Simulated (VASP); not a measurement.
# TiBeB (P-6m2) in VASP: single point with PBEsol

Aim: the single point of TiBeB with PBEsol.

Program: VASP 6.6.1. These are calculated values, not measurements. Logs are shortened: lines on timing, memory, paths and dates and some standing lists are left out, and cuts for length are marked.

## (1) The cell of the first run

The structure is hexagonal, space group P-6m2 (No. 187). The conventional cell has a = 3.278 Å, b = 3.278 Å, c = 3.143 Å, α = 90.00°, β = 90.00°, γ = 120.00°. Ti (site symmetry -6m2) has 6 Be at 2.46 Å and 6 B at 2.46 Å and 8 Ti at 3.14 to 3.28 Å within 3.3 Å. Be (site symmetry -6m2) has 3 B at 1.89 Å and 6 Ti at 2.46 Å within 2.5 Å. B (site symmetry -6m2) has 3 Be at 1.89 Å and 6 Ti at 2.46 Å within 2.5 Å.

## (2) Single point, PBEsol

INCAR

```
PREC     = Accurate       # precision mode
ENCUT    = 600            # plane-wave cutoff, eV
EDIFF    = 1E-6           # SCF threshold, eV
ISMEAR   = 0              # smearing method
SIGMA    = 0.05           # smearing width, eV
LREAL    = False          # projectors in reciprocal space
LASPH    = True           # aspherical terms in the spheres
NELM     = 120            # most SCF steps
ALGO     = Normal         # electronic algorithm
ISIF     = 2              # what is computed and relaxed
LWAVE    = False          # write WAVECAR
LCHARG   = False          # write CHGCAR
GGA      = PS             # functional
NBANDS   = 16             # bands
GGA_COMPAT= False
```

KPOINTS

```
Automatic mesh
0
Gamma
  5 5 4
```

POSCAR

```
TiBeB
1.0
    3.2782368300      0.0000000000      0.0000000000
   -1.6391184100      2.8390363700      0.0000000000
    0.0000000000      0.0000000000      3.1429130000
Ti Be B
1 1 1
Direct
    0.3333333333      0.6666666667      0.0000000000
    0.6666666667      0.3333333333      0.5000000000
    0.0000000000      0.0000000000      0.5000000000
```

Potentials or basis: VASP PAW PBE potentials, release 64 (Ti_sv, Be, B).

On the command line:

```sh
cat potpaw_PBE.64/Ti_sv/POTCAR potpaw_PBE.64/Be/POTCAR potpaw_PBE.64/B/POTCAR > POTCAR
mpirun -np 1 vasp_std > vasp.out
```

OUTCAR:

```text
PREC = Accurate
   ENCUT = 600
   EDIFF = 1E-6
   ISMEAR = 0
   LREAL = False
   LASPH = True
   NELM = 120
   ISIF = 2
   GGA = PS

 ion  position               nearest neighbor table
   1  0.333  0.667  0.000-   2 2.46   2 2.46   3 2.46   3 2.46   3 2.46   3 2.46   2 2.46   2 2.46
                             2 2.46   2 2.46   3 2.46   3 2.46
   2  0.667  0.333  0.500-   3 1.89   3 1.89   3 1.89   1 2.46   1 2.46   1 2.46   1 2.46   1 2.46
                             1 2.46
   3  0.000  0.000  0.500-   2 1.89   2 1.89   2 1.89   1 2.46   1 2.46   1 2.46   1 2.46   1 2.46
                             1 2.46

  LATTYP: Found a hexagonal cell.
 ALAT       =     3.2782368300
 C/A-ratio  =     0.9587205449

  Lattice vectors:

 A1 = (   3.2782368300,   0.0000000000,   0.0000000000)
 A2 = (  -1.6391184100,   2.8390363700,   0.0000000000)
 A3 = (   0.0000000000,   0.0000000000,   3.1429130000)

Analysis of symmetry for initial positions (statically):
=====================================================================
 Subroutine PRICEL returns:
 Original cell was already a primitive cell.

 Routine SETGRP: Setting up the symmetry group for a
 hexagonal supercell.

 Subroutine GETGRP returns: Found 12 space group operations
 (whereof 12 operations were pure point group operations)
 out of a pool of 24 trial point group operations.

The static configuration has the point symmetry D_3h.

Analysis of symmetry for dynamics (positions and initial velocities):
=====================================================================
 Subroutine PRICEL returns:
 Original cell was already a primitive cell.

 Routine SETGRP: Setting up the symmetry group for a
 hexagonal supercell.

 Subroutine GETGRP returns: Found 12 space group operations
 (whereof 12 operations were pure point group operations)
 out of a pool of 24 trial point group operations.

The dynamic configuration has the point symmetry D_3h.

 Subroutine INISYM returns: Found 12 space group operations
 (whereof 12 operations are pure point group operations),
 and found     1 'primitive' translations

----------------------------------------------------------------------------------------

                                     Primitive cell

  volume of cell :      29.2512

  direct lattice vectors                    reciprocal lattice vectors
     3.278236830  0.000000000  0.000000000     0.305042025  0.176116095  0.000000000
    -1.639118410  2.839036370  0.000000000     0.000000000  0.352232191  0.000000000
     0.000000000  0.000000000  3.142913000     0.000000000  0.000000000  0.318176163

  length of vectors
     3.278236830  3.278236824  3.142913000     0.352232190  0.352232191  0.318176163

  position of ions in fractional coordinates (direct lattice)
     0.333333333  0.666666667  0.000000000
     0.666666667  0.333333333  0.500000000
     0.000000000  0.000000000  0.500000000

  ion indices of the primitive-cell ions
   primitive index   ion index
                 1           1
                 2           2
                 3           3

----------------------------------------------------------------------------------------

 KPOINTS: Automatic mesh

Automatic generation of k-mesh.
 Grid dimensions read from file:
 generate k-points for:    5    5    4

 Generating k-lattice:

  Cartesian coordinates                     Fractional coordinates (reciprocal lattice)
     0.061008405  0.035223219  0.000000000     0.200000000  0.000000000  0.000000000
     0.000000000  0.070446438  0.000000000     0.000000000  0.200000000  0.000000000
     0.000000000  0.000000000  0.079544041     0.000000000  0.000000000  0.250000000

  Length of vectors
     0.070446438  0.070446438  0.079544041

  Shift w.r.t. Gamma in fractional coordinates (k-lattice)
     0.000000000  0.000000000  0.000000000

 Subroutine IBZKPT returns following result:
 ===========================================

 Found     15 irreducible k-points:

 Following reciprocal coordinates:
            Coordinates               Weight
  0.000000  0.000000  0.000000      1.000000
  0.200000  0.000000  0.000000      6.000000
  0.400000  0.000000  0.000000      6.000000
  0.200000  0.200000  0.000000      6.000000
  0.400000  0.200000  0.000000      6.000000
  0.000000  0.000000  0.250000      2.000000
  0.200000  0.000000  0.250000     12.000000
  0.400000  0.000000  0.250000     12.000000
  0.200000  0.200000  0.250000     12.000000
  0.400000  0.200000  0.250000     12.000000
  0.000000  0.000000  0.500000      1.000000
  0.200000  0.000000  0.500000      6.000000
  0.400000  0.000000  0.500000      6.000000
  0.200000  0.200000  0.500000      6.000000
  0.400000  0.200000  0.500000      6.000000
   k-points           NKPTS =     15   k-points in BZ     NKDIM =     15   number of bands    NBANDS=     16
   number of dos      NEDOS =    301   number of ions     NIONS =      3
   total plane-waves  NPLWV =  21952
   dimension x,y,z NGX =    28 NGY =   28 NGZ =   28
   dimension x,y,z NGXF=    56 NGYF=   56 NGZF=   56
   ions per type =               1   1   1
   NGX,Y,Z   is equivalent  to a cutoff of  14.20, 14.20, 14.81 a.u.
   NGXF,Y,Z  is equivalent  to a cutoff of  28.40, 28.40, 29.62 a.u.
 SYSTEM =  unknown system
   PREC   = accura    normal or accurate (medium, high low for compatibility)
   ISTART =      0    job   : 0-new  1-cont  2-samecut
   ICHARG =      2    charge: 1-file 2-atom 10-const
   ISPIN  =      1    spin polarized calculation?
   LNONCOLLINEAR =      F non collinear calculations
   LSORBIT =      F    spin-orbit coupling
   LASPH  =      T    aspherical Exc in radial PAW
   ENCUT  =  600.0 eV  44.10 Ry    6.64 a.u.   6.55  6.55  6.28*2*pi/ulx,y,z
   NELM   =    120;   NELMIN=  2; NELMDL= -5     # of ELM steps
   EDIFF  = 0.1E-05   stopping-criterion for ELM
   LREAL  =      F    real-space projection
   EDIFFG = 0.1E-04   stopping-criterion for IOM
   NSW    =      0    number of steps for IOM
   IBRION =     -1    ionic relax: 0-MD 1-quasi-New 2-CG
   NFREE  =      0    steps in history (QN), initial steepest desc. (CG)
   ISIF   =      2    stress and relaxation
   ISYM   =      2    0-nonsym 1-usesym 2-fastsym
   POTIM  = 0.5000    time-step for ionic-motion
   TEBEG  =    0.0;   TEEND  =   0.0 temperature during run
   PSTRESS=    0.0 pullay stress
   NELECT =      17.0000    total number of electrons
   NUPDOWN=      -1.0000    fix difference up-down
   EMIN   =  10.00;   EMAX   =-10.00  energy-range for DOS
   EFERMI =   0.00;   METHOD = LEGACY
   ISMEAR =     0;   SIGMA  =   0.05  broadening in eV -4-tet -1-fermi 0-gaus
   EFERMI_NEDOS =   21; number of points for ismear=-14 and -15
   IALGO  =     38    algorithm
   IMIX   =      4    mixing-type and parameters
     AMIX     =   0.40;   BMIX     =  1.00
     AMIX_MAG =   1.60;   BMIX_MAG =  1.00
  volume/ion in A,a.u.               =       9.75        65.80
  Fermi-wavevector in a.u.,A,eV,Ry     =   1.366186  2.581718 25.394798  1.866465
  Thomas-Fermi vector in A             =   2.492349
   LORBIT       =      0    0 simple, 1 ext, 2 COOP (PROOUT), +10 PAW based schemes
   GGA     = PS    functional components
   LHFCALC =     F    Hartree Fock is set to
   AEXX    =    0.0000 exact exchange contribution
   IVDW    =     0    specifies the selected vdW correction
   LEPSILON=     F    determine dielectric tensor
   LRPA    =     F    only Hartree local field effects (RPA)
 non-spin polarized calculation
 Gauss-broadening in eV      SIGMA  =   0.05
  energy-cutoff  :      600.00
  volume of cell :       29.25
 maximum number of plane-waves:       996
 NGX is ok and might be reduce to    28
   NGX = 13   NGY = 13   NGZ = 13

 number of electron      17.0000001 magnetization

 Free energy of the ion-electron system (eV)
  ---------------------------------------------------
  ext. energy  EPLUGINS =         0.00000000
  ---------------------------------------------------
  free energy    TOTEN  =       -21.07988038 eV

  energy without entropy =      -21.07679238  energy(sigma->0) =      -21.07833638

 E-fermi :   7.6234     XC(G=0): -11.9705

 val. band max:        7.3274643433   @ k =   0.2000   0.2000   0.0000
 cond. band min:       7.6386604075   @ k =   0.2000   0.2000   0.2500
 fundamental gap:      0.3111960643
 Fermi energy:         7.6234229698

 k-point     1 :       0.0000    0.0000    0.0000
  band No.  band energies     occupation
      1     -48.4818      2.00000
      2     -24.7608      2.00000
      3     -24.7608      2.00000
      4     -24.7530      2.00000
      5      -2.3844      2.00000
      6       6.4445      2.00000
[... 8 lines left out ...]
     15      14.9802      0.00000
     16      14.9802      0.00000

 k-point     2 :       0.2000    0.0000    0.0000
  band No.  band energies     occupation
      1     -48.4748      2.00000
      2     -24.8261      2.00000
      3     -24.7765      2.00000
      4     -24.7438      2.00000
      5      -1.7614      2.00000
      6       5.1865      2.00000
[... 8 lines left out ...]
     15      17.2116      0.00000
     16      17.7451      0.00000

 k-point     3 :       0.4000    0.0000    0.0000
  band No.  band energies     occupation
      1     -48.4634      2.00000
      2     -24.9302      2.00000
      3     -24.8018      2.00000
      4     -24.7288      2.00000
      5      -0.1714      2.00000
      6       2.8503      2.00000
[... 8 lines left out ...]
     15      16.7908      0.00000
     16      17.8607      0.00000

 k-point     4 :       0.2000    0.2000    0.0000
  band No.  band energies     occupation
      1     -48.4656      2.00000
      2     -24.8937      2.00000
      3     -24.8141      2.00000
      4     -24.7317      2.00000
      5      -0.6282      2.00000
      6       3.9077      2.00000
[... 8 lines left out ...]
     15      16.9603      0.00000
     16      18.2202      0.00000
[... 153 lines left out ...]
 k-point    13 :       0.4000    0.0000    0.5000
  band No.  band energies     occupation
      1     -48.4458      2.00000
      2     -24.9249      2.00000
      3     -24.9026      2.00000
      4     -24.7784      2.00000
      5       0.9299      2.00000
      6       4.1929      2.00000
[... 8 lines left out ...]
     15      15.9642      0.00000
     16      18.7321      0.00000

 k-point    14 :       0.2000    0.2000    0.5000
  band No.  band energies     occupation
      1     -48.4480      2.00000
      2     -24.9288      2.00000
      3     -24.8674      2.00000
      4     -24.7905      2.00000
      5       0.7935      2.00000
      6       4.2270      2.00000
[... 8 lines left out ...]
     15      17.0135      0.00000
     16      17.4196      0.00000

 k-point    15 :       0.4000    0.2000    0.5000
  band No.  band energies     occupation
      1     -48.4424      2.00000
      2     -24.9186      2.00000
      3     -24.8978      2.00000
      4     -24.8213      2.00000
      5       1.2582      2.00000
      6       3.5803      2.00000
[... 8 lines left out ...]
     15      15.4010      0.00000
     16      17.7465      0.00000

------------------------ aborting loop because EDIFF is reached ----------------------------------------

  FORCE on cell =-STRESS in cart. coord.  units (eV):
  Direction    XX          YY          ZZ          XY          YZ          ZX
  --------------------------------------------------------------------------------------
  -------------------------------------------------------------------------------------
  Total       -0.6406939     -0.6406939     -0.7638007     -0.0000000      0.0000000      0.0000000
  in kB      -35.0927605    -35.0927604    -41.8356940     -0.0000001      0.0000000      0.0000000
  external PRESSURE =     -37.3404050 kB  Pullay stress =       0.0000000 kB

 VOLUME and BASIS-vectors are now :
 -----------------------------------------------------------------------------
  energy-cutoff  :      600.00
  volume of cell :       29.25
      direct lattice vectors                 reciprocal lattice vectors
     3.278236830  0.000000000  0.000000000     0.305042025  0.176116095  0.000000000
    -1.639118410  2.839036370  0.000000000     0.000000000  0.352232191  0.000000000
     0.000000000  0.000000000  3.142913000     0.000000000  0.000000000  0.318176163

 POSITION                                       TOTAL-FORCE (eV/Angst)
 -----------------------------------------------------------------------------------
      0.00000      1.89269      0.00000         0.000000      0.000000      0.000000
      1.63912      0.94635      1.57146        -0.000000      0.000000      0.000000
      0.00000      0.00000      1.57146        -0.000000      0.000000      0.000000
 -----------------------------------------------------------------------------------
    total drift:                                0.000000     -0.000000     -0.000000

  FREE ENERGIE OF THE ION-ELECTRON SYSTEM (eV)
  ---------------------------------------------------
  free  energy   TOTEN  =       -21.0798803796 eV

  energy  without entropy=      -21.0767923779  energy(sigma->0) =      -21.07833638
```

Wall time 7.7 s (1 thread of Intel Xeon Platinum 8488C (Sapphire Rapids), shared host); peak memory 0.15 GiB.

Results:

* Free energy: -21.0799 eV
* Pressure: -3.7 GPa
* Band gap on the k mesh: zero (an odd number of electrons rules out a gap without spin polarisation)

Levels at points of the mesh, in eV from the Fermi level:
```csv
k point,band 6,band 7,band 8,band 9,band 10,band 11
"(0.00, 0.00, 0.00)",-1.18,-1.18,-0.71,1.11,2.51,2.51
"(0.00, 0.00, 0.50)",-5.54,0.29,0.29,1.13,1.13,2.18
```

Caveat: the k points lie up to 0.50 Å⁻¹ apart, too coarse for converged energies and pressures of a metal; the PAW data sets were made with another functional, which shifts forces and pressure a little.
